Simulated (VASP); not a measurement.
# ZrGe: convergence, relaxation of the atoms

ZrGe, P1 (no. 1), 8 atoms in the cell. AM05, relaxation of the atoms; PAW potentials Zr_sv, Ge_d (PBE set). VASP 6.6.1.

Wanted: energy within 1 meV/atom; two shortest distances of each atom within 0.01 Å.

POSCAR:
```
ZrGe
1.0
    7.0961334700      0.0000000000      0.0000000000
    0.0000000000      3.9151113700      0.0000000000
    0.0000000000      0.0000000000      5.4127515400
Zr Ge
4 4
Direct
    0.6823770000      0.2573500000      0.8702560000
    0.3141200000      0.7588320000      0.1335160000
    0.8216010000      0.7530940000      0.3706930000
    0.1818750000      0.2433140000      0.6348000000
    0.5440520000      0.2399280000      0.3385510000
    0.4604520000      0.7435130000      0.6453640000
    0.9469710000      0.7382590000      0.8448260000
    0.0485510000      0.2657100000      0.1619930000
```

The series start from Force threshold EDIFFG (eV/Å): -0.02; Electronic threshold EDIFF (eV): 1e-6; Relaxation method: conjugate gradient, POTIM 0.5; Mixing and least electronic steps: default. Each series keeps the choices made before it, and each single choice may use up half of a tolerance.

## Force threshold EDIFFG (eV/Å)

| Force threshold EDIFFG (eV/Å) | Energy less reference (meV/atom) | Two shortest distances of each atom, largest deviation (Å) | SCF iterations | Time (s) |
|---|---|---|---|---|
| -0.1 | 0.2 | 0.011 | 50 | 70 |
| -0.05 | 0.0 | 0.003 | 62 | 89 |
| -0.03 | 0.0 | 0.001 | 70 | 102 |
| -0.02 | 0.0 | 0.001 | 70 | 102 |
| -0.01 | 0.0 | 0.001 | 70 | 102 |
| -0.005 | 0.0 | 0.001 | 79 | 115 |
| -0.002 (reference) | 0.0 | 0.000 | 85 | 125 |

Chosen: -0.05, the loosest value from which every tighter one stays within half of the tolerance.

## Electronic threshold EDIFF (eV)

| Electronic threshold EDIFF (eV) | Energy less reference (meV/atom) | Two shortest distances of each atom, largest deviation (Å) | SCF iterations | Time (s) |
|---|---|---|---|---|
| 0.001 | 0.0 | 0.003 | 48 | 80 |
| 0.0001 | 0.0 | 0.001 | 51 | 84 |
| 1e-5 | 0.0 | 0.001 | 49 | 72 |
| 1e-6 | 0.0 | 0.001 | 62 | 89 |
| 1e-7 (reference) | 0.0 | 0.000 | 71 | 99 |

Chosen: 0.001.

## Relaxation method

| Relaxation method | Energy less reference (meV/atom) | Two shortest distances of each atom, largest deviation (Å) | SCF iterations | Time (s) |
|---|---|---|---|---|
| conjugate gradient, POTIM 0.5 | 0.0 | 0.000 | 48 | 80 |
| conjugate gradient, POTIM 0.2 | 0.0 | 0.004 | 68 | 128 |
| conjugate gradient, POTIM 1.0 | 0.0 | 0.003 | 37 | 64 |
| quasi-Newton, POTIM 0.5 | 0.1 | 0.006 | 27 | 41 |
| quasi-Newton, POTIM 0.3, 10 steps kept | 0.1 | 0.004 | 31 | 47 |
| quasi-Newton, POTIM 0.5, at least 5 electronic steps | 0.1 | 0.005 | 36 | 50 |
| damped dynamics, POTIM 0.2, SMASS 0.4 | 0.0 | 0.004 | 46 | 75 |
| damped dynamics, POTIM 0.4, SMASS 0.8 | 0.0 | 0.002 | 31 | 49 |
| velocity quench, POTIM 0.1 | 0.1 | 0.006 | 32 | 51 |

Chosen: quasi-Newton, POTIM 0.3, 10 steps kept, the fastest of those that stay within half of the tolerance.

## Mixing and least electronic steps

| Mixing and least electronic steps | Energy less reference (meV/atom) | Two shortest distances of each atom, largest deviation (Å) | SCF iterations | Time (s) |
|---|---|---|---|---|
| default | 0.0 | 0.000 | 31 | 47 |
| MAXMIX 40 | 0.0 | 0.003 | 31 | 47 |
| NELMIN 4 | 0.1 | 0.002 | 31 | 45 |
| NELMIN 4, MAXMIX 40 | 0.0 | 0.003 | 31 | 46 |
| ALGO Fast | 0.0 | 0.002 | 45 | 63 |

Chosen: default; no other choice that stays within half of the tolerance saves 30 % of the time.

## All choices together

| Input | Energy less reference (meV/atom) | Two shortest distances of each atom, largest deviation (Å) | Time (s) |
|---|---|---|---|
| program defaults (naive) | 0.1 | 0.005 | 62 |
| chosen settings | 0.1 | 0.008 | 47 |
| reference settings throughout | 0.0 | 0.000 | 149 |

The tolerance is met.

## The input

INCAR:
```
SYSTEM = ZrGe
PREC = Normal ; ENCUT = 400
EDIFF = 0.001 ; ISMEAR = 1
SIGMA = 0.1 ; LREAL = .FALSE.
LASPH = .TRUE. ; NELM = 100
ALGO = Normal ; LWAVE = .FALSE.
LCHARG = .FALSE. ; GGA = AM
IBRION = 1 ; NSW = 150
ISIF = 2 ; EDIFFG = -0.05
POTIM = 0.3 ; KPAR = 8
NFREE = 10
```

KPOINTS:
```
k-points
0
Gamma
  3 6 4
```

Commands:
```
cat potpaw_PBE.64/Zr_sv/POTCAR potpaw_PBE.64/Ge_d/POTCAR > POTCAR
mpirun -np 8 vasp_std > vasp.out
```

The naive input happens to agree within the tolerance here, in 62 s.

Limits: the start was distorted on purpose (atoms moved at random), so the space group given is the start's and not the crystal's.

The chosen input took VASP 6.6.1 47 s on 8 cores (AMD EPYC 7R13 (Zen 3)), a shared host.

## An input that fails: ionic step far too long

VASP's message: EDDAV: Call to ZHEGV failed. Returncode = 15 2 16.

Changes against the starting input:
```
- NELM = 100
- IBRION = 2
- NSW = 150
- POTIM = 0.5
+ NELM = 60
+ IBRION = 3
+ NSW = 30
+ POTIM = 5.0
+ SMASS = 0.4
```
